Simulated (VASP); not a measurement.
All values below come from r2SCAN meta-GGA, VASP's PBE PAW potentials (set 64) (plane waves; VASP). For the first row: Run with 520 eV cut-off, 7×7×7 Γ-centred mesh, Gaussian smearing of 0.050 eV, potentials Rb_sv Br.

```json
[
 {"system": "RbBr (rock salt)", "energy (eV/atom)": "-15.5779"},
 {"system": "Rb atom", "energy (eV/atom)": "-13.1833"},
 {"system": "Br atom", "energy (eV/atom)": "-11.9407"}
]
```

Atoms are spin-polarised in a large box without symmetry, with the spin fixed by Hund's rule, and may not be in the lowest state of each functional; no zero-point energy is added. Spin–orbit coupling is left out; it would lower the free Br atom and so reduce the computed cohesive energy.

**Question.** What is the cohesive energy per atom of RbBr?

**Answer.** The references average (1×(-13.1833) + 1×(-11.9407))/2 = -12.5620 eV, so the cohesive energy is -12.5620 − (-15.5779) = 3.016 eV/atom. Measured: 3.061 eV/atom at 0 K (as given by Klaus Doll et al., Physical review. B, Condensed matter (1998), arXiv:cond-mat/9801031; zero-point energy (Debye) added).
